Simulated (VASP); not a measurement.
# EuCd2P2: how numerical settings change the zone-centre modes, part 2 of 3

Aim: test the modes of EuCd2P2 against the numerical settings. The starting structure is a computed structure from the Materials Project.

VASP 6.6.1.

### 2. Reference modes (continued)

Level of this step: LDA, spin-polarised from a ferromagnetic start; plane waves and PAW (Eu, Cd, P) (VASP).

OUTCAR, selected parts (step 2):

```text
ion  position               nearest neighbor table
   1  0.000  0.000  0.000-   4 2.94   5 2.94   4 2.94   5 2.94   5 2.94   4 2.94   2 3.47   3 3.47
                             2 3.47   3 3.47   2 3.47   3 3.47
   2  0.333  0.667  0.640-   5 2.58   5 2.58   5 2.58   4 2.74   3 3.11   3 3.11   3 3.11   1 3.47
                             1 3.47   1 3.47
   3  0.667  0.333  0.360-   4 2.58   4 2.58   4 2.58   5 2.74   2 3.11   2 3.11   2 3.11   1 3.47
                             1 3.47   1 3.47
   4  0.333  0.667  0.239-   3 2.58   3 2.58   3 2.58   2 2.74   1 2.94   1 2.94   1 2.94
   5  0.667  0.333  0.761-   2 2.58   2 2.58   2 2.58   3 2.74   1 2.94   1 2.94   1 2.94

  LATTYP: Found a hexagonal cell.
 ALAT       =     4.2389611760
 C/A-ratio  =     1.6100399843

 Subroutine GETGRP returns: Found 12 space group operations
 (whereof 12 operations were pure point group operations)

The static configuration has the point symmetry D_3d.

 Found     62 irreducible k-points:

   k-points           NKPTS =     62   k-points in BZ     NKDIM =     62   number of bands    NBANDS=     39

   dimension x,y,z NGX =    30 NGY =   30 NGZ =   48
   dimension x,y,z NGXF=    60 NGYF=   60 NGZF=   96

   ENCUT  =  450.0 eV  33.07 Ry    5.75 a.u.   7.33  7.33 11.80*2*pi/ulx,y,z

   NELECT =      51.0000    total number of electrons

 k-points in reciprocal lattice and weights: Automatic mesh
   0.00000000  0.00000000  0.00000000       0.002
   0.11111111  0.00000000  0.00000000       0.012
   0.22222222  0.00000000  0.00000000       0.012
   0.33333333  0.00000000  0.00000000       0.012
   0.44444444  0.00000000  0.00000000       0.012
   0.11111111  0.11111111  0.00000000       0.012
   0.22222222  0.11111111  0.00000000       0.025
   0.33333333  0.11111111  0.00000000       0.025
   0.44444444  0.11111111  0.00000000       0.012
[...]
0.33333333  0.22222222  0.50000000       0.025
   0.33333333  0.33333333  0.50000000       0.004

 average (electrostatic) potential at core
       1 -37.8281       2 -37.8217       3 -37.8156       4 -83.9273       5 -83.9391

 E-fermi :   4.7002

 spin component 1
 k-point     1 :       0.0000    0.0000    0.0000
  band No.  band energies     occupation
    ...
     22       3.3824      1.00000
     23       4.3795      1.00500
     24       4.4499      1.01995
     25       4.4499      1.01995
     26       4.5192      1.03540
     27       4.7182      0.39884
     28       4.9638     -0.01612
     29       4.9638     -0.01612
     30       4.9740     -0.01348
     31       5.1768     -0.00003
    ...

 k-point     2 :       0.1111    0.0000    0.0000
  band No.  band energies     occupation
    ...
     24       4.4376      1.01641
     25       4.4480      1.01938
     26       4.5147      1.03544
     27       4.5661      1.01034
     28       4.6975      0.51522
     29       4.7463      0.25281
     30       5.2157     -0.00001
     31       5.4532     -0.00000
     32       6.0135     -0.00000
     33       6.4686     -0.00000
    ...

 k-point     3 :       0.2222    0.0000    0.0000
  band No.  band energies     occupation
    ...
     25       4.4355      1.01583
     26       4.4846      1.03034
     27       4.4920      1.03222
     28       4.5826      0.98581
     29       4.6031      0.94013
     30       5.2868     -0.00000
     31       5.6939     -0.00000
     32       6.9878     -0.00000
     33       7.1159     -0.00000
     34       7.4510     -0.00000
    ...

 k-point     4 :       0.3333    0.0000    0.0000
  band No.  band energies     occupation
    ...
     25       4.4292      1.01419
     26       4.4609      1.02329
     27       4.4714      1.02651
     28       4.5316      1.03366
     29       4.5853      0.98074
     30       4.9476     -0.02080
     31       6.2386     -0.00000
     32       7.5039     -0.00000
     33       7.5200     -0.00000
     34       7.9351      0.00000
    ...

 k-point     5 :       0.4444    0.0000    0.0000
  band No.  band energies     occupation
    ...
     25       4.4412      1.01740
     26       4.4501      1.02001
     27       4.4617      1.02354
     28       4.5241      1.03503
     29       4.5866      0.97835
     30       4.7238      0.36846
     31       6.6678     -0.00000
     32       6.9302     -0.00000
     33       8.1815      0.00000
     34       8.4029      0.00000
    ...

 k-point     6 :       0.1111    0.1111    0.0000
  band No.  band energies     occupation
    ...
     24       4.4180      1.01151
     25       4.4469      1.01906
     26       4.4969      1.03328
     27       4.5042      1.03454
     28       4.5435      1.02916
     29       4.7286      0.34296
     30       5.3799     -0.00000
     31       5.9638     -0.00000
     32       6.0375     -0.00000
     33       6.9890     -0.00000
    ...

  Total       -0.0377265     -0.0377265     -0.0822292     -0.0000000      0.0000000      0.0000000
  in kB       -0.5691303     -0.5691303     -1.2404835     -0.0000000      0.0000000      0.0000000
  external PRESSURE =      -0.7929147 kB  Pullay stress =       0.0000000 kB

  energy-cutoff  :      450.00
  volume of cell :      106.21
      direct lattice vectors                 reciprocal lattice vectors
     4.238961176  0.000000000  0.000000000     0.235906855  0.136200886  0.000000000
    -2.119480588  3.671048064  0.000000000     0.000000000  0.272401773  0.000000000
     0.000000000  0.000000000  6.824896985     0.000000000  0.000000000  0.146522358

 POSITION                                       TOTAL-FORCE (eV/Angst)
 -----------------------------------------------------------------------------------
      0.00000      0.00000      0.00000        -0.000000     -0.000000     -0.014843
     -0.00000      2.44737      4.36790         0.000000     -0.000000     -0.020583
      2.11948      1.22368      2.45699        -0.000000      0.000000     -0.008867
     -0.00000      2.44737      1.61337         0.000000     -0.000000      0.077454
      2.11948      1.22368      5.19653        -0.000000     -0.000000     -0.033161
 -----------------------------------------------------------------------------------
    total drift:                                0.000000      0.000000      0.000035

  FREE ENERGIE OF THE ION-ELECTRON SYSTEM (eV)
  ---------------------------------------------------
  free  energy   TOTEN  =       -29.8290653183 eV

  energy  without entropy=      -29.8610298356  energy(sigma->0) =      -29.83972016

 Eigenvectors and eigenvalues of the dynamical matrix
 ----------------------------------------------------

   1 f  =    8.070108 THz    50.705981 2PiTHz  269.189813 cm-1    33.375268 meV
[...]
2.119481  1.223683  2.456992     0.000000    0.000000   -0.059077
     -0.000000  2.447365  1.628372    -0.000000   -0.000000   -0.704635
      2.119481  1.223683  5.196525    -0.000000   -0.000000    0.704635

   4 f  =    7.460551 THz    46.876022 2PiTHz  248.857183 cm-1    30.854344 meV
             X         Y         Z           dx          dy          dz
      0.000000  0.000000  0.000000    -0.160285   -0.000000    0.000000
     -0.000000  2.447365  4.367905    -0.249133   -0.000000    0.000000
      2.119481  1.223683  2.456992    -0.249133   -0.000000   -0.000000
     -0.000000  2.447365  1.628372     0.651987    0.000000   -0.000000
      2.119481  1.223683  5.196525     0.651987    0.000000    0.000000

   5 f  =    7.460551 THz    46.876022 2PiTHz  248.857183 cm-1    30.854344 meV
             X         Y         Z           dx          dy          dz
      0.000000  0.000000  0.000000    -0.000000    0.160285    0.000000
     -0.000000  2.447365  4.367905    -0.000000    0.249133   -0.000000
      2.119481  1.223683  2.456992    -0.000000    0.249133   -0.000000
     -0.000000  2.447365  1.628372     0.000000   -0.651987    0.000000
      2.119481  1.223683  5.196525     0.000000   -0.651987   -0.000000

   6 f  =    5.256227 THz    33.025846 2PiTHz  175.328846 cm-1    21.737997 meV
             X         Y         Z           dx          dy          dz
      0.000000  0.000000  0.000000    -0.000000   -0.000000    0.146683
     -0.000000  2.447365  4.367905    -0.000000   -0.000000    0.256257
      2.119481  1.223683  2.456992    -0.000000    0.000000    0.256257
     -0.000000  2.447365  1.628372     0.000000    0.000000   -0.650826
      2.119481  1.223683  5.196525     0.000000    0.000000   -0.650826

   7 f  =    3.694829 THz    23.215296 2PiTHz  123.246232 cm-1    15.280578 meV
             X         Y         Z           dx          dy          dz
      0.000000  0.000000  0.000000     0.000000    0.000000   -0.794615
     -0.000000  2.447365  4.367905    -0.000000    0.000000    0.422376
      2.119481  1.223683  2.456992    -0.000000    0.000000    0.422376
     -0.000000  2.447365  1.628372     0.000000    0.000000    0.076761
      2.119481  1.223683  5.196525    -0.000000   -0.000000    0.076761

   8 f  =    3.195589 THz    20.078480 2PiTHz  106.593386 cm-1    13.215890 meV
             X         Y         Z           dx          dy          dz
      0.000000  0.000000  0.000000    -0.000000    0.000000   -0.000000
     -0.000000  2.447365  4.367905     0.000000    0.000000   -0.704635
      2.119481  1.223683  2.456992     0.000000   -0.000000    0.704635
     -0.000000  2.447365  1.628372     0.000000   -0.000000   -0.059077
      2.119481  1.223683  5.196525     0.000000    0.000000    0.059077

   9 f  =    2.881917 THz    18.107620 2PiTHz   96.130412 cm-1    11.918647 meV
             X         Y         Z           dx          dy          dz
      0.000000  0.000000  0.000000     0.790939   -0.000013    0.000000
     -0.000000  2.447365  4.367905    -0.427586    0.000007   -0.000000
      2.119481  1.223683  2.456992    -0.427586    0.000007    0.000000
     -0.000000  2.447365  1.628372    -0.066164    0.000001   -0.000000
      2.119481  1.223683  5.196525    -0.066164    0.000001    0.000000

  10 f  =    2.881917 THz    18.107620 2PiTHz   96.130412 cm-1    11.918647 meV
             X         Y         Z           dx          dy          dz
      0.000000  0.000000  0.000000     0.000013    0.790939   -0.000000
     -0.000000  2.447365  4.367905    -0.000007   -0.427586    0.000000
      2.119481  1.223683  2.456992    -0.000007   -0.427586   -0.000000
     -0.000000  2.447365  1.628372    -0.000001   -0.066164    0.000000
      2.119481  1.223683  5.196525    -0.000001   -0.066164   -0.000000

  11 f  =    2.364413 THz    14.856042 2PiTHz   78.868315 cm-1     9.778420 meV
             X         Y         Z           dx          dy          dz
      0.000000  0.000000  0.000000     0.000000    0.000000   -0.000000
     -0.000000  2.447365  4.367905     0.659673    0.000015    0.000000
      2.119481  1.223683  2.456992    -0.659673   -0.000015   -0.000000
     -0.000000  2.447365  1.628372    -0.254620   -0.000006    0.000000
      2.119481  1.223683  5.196525     0.254620    0.000006   -0.000000

  12 f  =    2.364413 THz    14.856042 2PiTHz   78.868315 cm-1     9.778420 meV
             X         Y         Z           dx          dy          dz
      0.000000  0.000000  0.000000    -0.000000   -0.000000    0.000000
     -0.000000  2.447365  4.367905     0.000015   -0.659673   -0.000000
      2.119481  1.223683  2.456992    -0.000015    0.659673    0.000000
     -0.000000  2.447365  1.628372    -0.000006    0.254620   -0.000000
      2.119481  1.223683  5.196525     0.000006   -0.254620    0.000000

  13 f/i=    0.002748 THz     0.017269 2PiTHz    0.091679 cm-1     0.011367 meV
             X         Y         Z           dx          dy          dz
      0.000000  0.000000  0.000000     0.000000   -0.000000   -0.589128
     -0.000000  2.447365  4.367905     0.000000   -0.000000   -0.505896
      2.119481  1.223683  2.456992     0.000000   -0.000000   -0.505896
     -0.000000  2.447365  1.628372     0.000000   -0.000000   -0.265581
      2.119481  1.223683  5.196525     0.000000   -0.000000   -0.265581

  14 f/i=    0.007327 THz     0.046038 2PiTHz    0.244409 cm-1     0.030303 meV
             X         Y         Z           dx          dy          dz
      0.000000  0.000000  0.000000    -0.086974    0.584088   -0.000000
     -0.000000  2.447365  4.367905    -0.074389    0.499569   -0.000000
      2.119481  1.223683  2.456992    -0.074389    0.499569   -0.000000
     -0.000000  2.447365  1.628372    -0.039116    0.262688   -0.000000
      2.119481  1.223683  5.196525    -0.039116    0.262688   -0.000000

  15 f/i=    0.007327 THz     0.046038 2PiTHz    0.244409 cm-1     0.030303 meV
             X         Y         Z           dx          dy          dz
      0.000000  0.000000  0.000000     0.584088    0.086974    0.000000
     -0.000000  2.447365  4.367905     0.499569    0.074389    0.000000
      2.119481  1.223683  2.456992     0.499569    0.074389    0.000000
     -0.000000  2.447365  1.628372     0.262688    0.039116    0.000000
      2.119481  1.223683  5.196525     0.262688    0.039116    0.000000

 ELASTIC MODULI CONTR FROM IONIC RELAXATION (kBar)
 Direction    XX          YY          ZZ          XY          YZ          ZX
 --------------------------------------------------------------------------------
 XX        -143.4017     77.7031    -15.1737     -0.0000     84.9135      0.0000
 YY          77.7031   -143.4017    -15.1737      0.0000    -84.9135     -0.0000
 ZZ         -15.1737    -15.1737   -143.3567      0.0000     -0.0000     -0.0000
 XY          -0.0000      0.0000      0.0000   -110.5524      0.0000     84.9135
 YZ          84.9135    -84.9135     -0.0000      0.0000   -107.2646     -0.0000
 ZX           0.0000     -0.0000     -0.0000     84.9135     -0.0000   -107.2644
 --------------------------------------------------------------------------------

 total charge
# of ion       s       p       d       f       tot
--------------------------------------------------
    1        2.028   5.693   0.415   6.634  14.770
    2        0.488   0.394   9.515   0.000  10.397
    3        0.488   0.394   9.515   0.000  10.397
    4        1.028   1.472   0.000   0.000   2.500
    5        1.028   1.472   0.000   0.000   2.500
--------------------------------------------------
tot          5.059   9.424  19.446   6.634  40.563

 magnetization (x)
# of ion       s       p       d       f       tot
--------------------------------------------------
    1       -0.007  -0.084   0.087   6.585   6.581
    2        0.005   0.003   0.003   0.000   0.010
    3        0.005   0.003   0.003   0.000   0.010
    4       -0.003  -0.015   0.000   0.000  -0.018
    5       -0.003  -0.015   0.000   0.000  -0.018
--------------------------------------------------
tot         -0.004  -0.108   0.093   6.585   6.567

[... 6 further parts left out ...]
```

The last energy, forces, stress and levels in OUTCAR belong to the last displaced cell, not to the cell of POSCAR. Without U or exact exchange the f electrons of Eu come out too delocalised, which can shrink the cell and pin f bands at the Fermi level. The PAW data sets were made with PBE, a small mismatch for LDA.

Reference: the zone-centre modes are Eg (2) 269.2, A1g (2) 254.5, Eu (2) 248.9, A2u (2) 175.3, A2u (1) 123.2, A1g (1) 106.6, Eu (1) 96.1, Eg (1) 78.9 cm⁻¹.

### 3. Modes with a 5×5×3 mesh

Against step 2 the input has a 5×5×3 mesh.

Contents of INCAR:

```
SYSTEM = EuCd2P2
PREC = Accurate
ENCUT = 450
EDIFF = 1E-08
NELM = 150
ISMEAR = 1
SIGMA = 0.15
LREAL = .FALSE.
ALGO = Normal
GGA = CA
NBANDS = 39
ISPIN = 2
MAGMOM = 7 0 0 0 0
LASPH = .TRUE.
LMAXMIX = 6
AMIX = 0.2
BMIX = 1E-04
AMIX_MAG = 0.8
BMIX_MAG = 1E-04
LORBIT = 11
LWAVE = .FALSE.
LCHARG = .FALSE.
KPAR = 8
IBRION = 6
NFREE = 2
POTIM = 0.015
NSW = 1
ISIF = 2
```

Contents of POSCAR:

```
EuCd2P2
1.0
    4.2389611760      0.0000000000      0.0000000000
   -2.1194805880      3.6710480640      0.0000000000
    0.0000000000      0.0000000000      6.8248969853
Eu Cd P
1 2 2
Direct
    0.0000000000      0.0000000000      0.0000000000
    0.3333333333      0.6666666667      0.6399956837
    0.6666666667      0.3333333333      0.3600043163
    0.3333333333      0.6666666667      0.2385928330
    0.6666666667      0.3333333333      0.7614071670
```

Contents of KPOINTS:

```
Automatic mesh
0
Gamma
5 5 3
0 0 0
```

PAW data sets: Eu, Cd and P (PBE family, release 64).

Started as:

```
$ mpirun -np 8 vasp_std
```

The program printed:

```text
[banner, memory and clock lines left out]
running    8 mpi-ranks, on    1 nodes
[...]
[... a notice as in an earlier step ...]

 [... a notice as in an earlier step ...]

 LDA part: xc-table for (Slater(with rela. corr.)+CA(PZ))
 , standard interpolation
 POSCAR, INCAR and KPOINTS ok, starting setup
[...]
entering main loop
       N       E                     dE             d eps       ncg     rms          rms(c)
DAV:   1     0.325349950448E+03    0.32535E+03   -0.20054E+04  2776   0.428E+03
DAV:   2     0.105022359402E+02   -0.31485E+03   -0.28511E+03  2800   0.537E+02
DAV:   3    -0.262267091528E+02   -0.36729E+02   -0.35988E+02  2692   0.123E+02
DAV:   4    -0.298174290687E+02   -0.35907E+01   -0.35702E+01  3647   0.263E+01
[...]
DAV:  23    -0.297961289082E+02    0.14070E-07   -0.14756E-08  1617   0.220E-03    0.106E-02
DAV:  24    -0.297961288972E+02    0.11069E-07   -0.17905E-08  1552   0.195E-03    0.541E-03
DAV:  25    -0.297961288968E+02    0.35834E-09   -0.10457E-08  1401   0.148E-03
   1 F= -.29796129E+02 E0= -.29804851E+02  d E =0.261673E-01  mag=     6.9992
[... from here on, the cycles between the ionic steps are left out ...]
   2 F= -.29795693E+02 E0= -.29804423E+02  d E =0.261921E-01  mag=     6.9991
   3 F= -.29795693E+02 E0= -.29804423E+02  d E =0.261920E-01  mag=     6.9991
   4 F= -.29795504E+02 E0= -.29804226E+02  d E =0.261650E-01  mag=     6.9992
   5 F= -.29795504E+02 E0= -.29804226E+02  d E =0.261660E-01  mag=     6.9992
   6 F= -.29795527E+02 E0= -.29804251E+02  d E =0.261726E-01  mag=     6.9992
   7 F= -.29795527E+02 E0= -.29804250E+02  d E =0.261711E-01  mag=     6.9992
   8 F= -.29795644E+02 E0= -.29804355E+02  d E =0.261339E-01  mag=     6.9992
   9 F= -.29795644E+02 E0= -.29804376E+02  d E =0.261954E-01  mag=     6.9991
  10 F= -.29795390E+02 E0= -.29804116E+02  d E =0.261792E-01  mag=     6.9992
  11 F= -.29795390E+02 E0= -.29804117E+02  d E =0.261802E-01  mag=     6.9992
  12 F= -.29795404E+02 E0= -.29804396E+02  d E =0.269765E-01  mag=     6.9989
  13 F= -.29795729E+02 E0= -.29804170E+02  d E =0.253243E-01  mag=     6.9993
 Finite differences progress:
  Degree of freedom:   6/  6
  Displacement:        2/  2
  Total:              12/ 12
```

Run time: 3 min. Hardware: 8 MPI ranks of Intel Xeon 6975P-C (Granite Rapids), shared host; peak memory 4.1 GiB.

Parts of OUTCAR (step 3):

```text
  Total        0.0322347      0.0322347     -0.0675482      0.0000000      0.0000000      0.0000000
  in kB        0.4862822      0.4862822     -1.0190109      0.0000000      0.0000000      0.0000000
  external PRESSURE =      -0.0154822 kB  Pullay stress =       0.0000000 kB

 POSITION                                       TOTAL-FORCE (eV/Angst)
 -----------------------------------------------------------------------------------
      0.00000      0.00000      0.00000        -0.000000      0.000000     -0.012930
     -0.00000      2.44737      4.36790         0.000000     -0.000000     -0.021542
      2.11948      1.22368      2.45699        -0.000000      0.000000     -0.006641
     -0.00000      2.44737      1.61337        -0.000000      0.000000      0.063788
      2.11948      1.22368      5.19653         0.000000      0.000000     -0.022675
 -----------------------------------------------------------------------------------
    total drift:                                0.000000      0.000000      0.000101

  FREE ENERGIE OF THE ION-ELECTRON SYSTEM (eV)
  ---------------------------------------------------
  free  energy   TOTEN  =       -29.7957286991 eV

  energy  without entropy=      -29.8210530269  energy(sigma->0) =      -29.80417014

 magnetization (x)
# of ion       s       p       d       f       tot
--------------------------------------------------
    1       -0.007  -0.084   0.087   6.583   6.579
    2        0.005   0.003   0.003   0.000   0.010
    3        0.005   0.003   0.003   0.000   0.010
    4       -0.002  -0.015   0.000   0.000  -0.017
    5       -0.002  -0.015   0.000   0.000  -0.017
--------------------------------------------------
tot         -0.002  -0.107   0.092   6.583   6.566

[... 1 part as in an earlier step ...]

[... 2 further parts left out ...]
[key lines of the parts left out:]
E-fermi :   4.7153
```

The last energy, forces and stress in OUTCAR belong to the last displaced cell, not to that of POSCAR.

With a 5×5×3 mesh the modes are at the top Eg (2) 268.4, A1g (2) 252.8 cm⁻¹, at the bottom Eu (1) 93.9, Eg (1) 77.9 cm⁻¹, with 4 more of the listed ones between; the largest shift is -6.0 cm⁻¹, in A2u (2), from the reference.

(Part 2 of 3 ends here.)

[Lines on the potential files, build, host, timing and source positions are cut from VASP's logs without a mark.]

[Logs are printed without paths, hosts, clocks, repeated set-up lines and the standing remarks that a program may print on its own settings, such as how far it seeks lower states.]

[Hosts, paths, dates, database ids (printed as entryN), source tags and the programs' standing remarks are cut or masked in the printed files.]
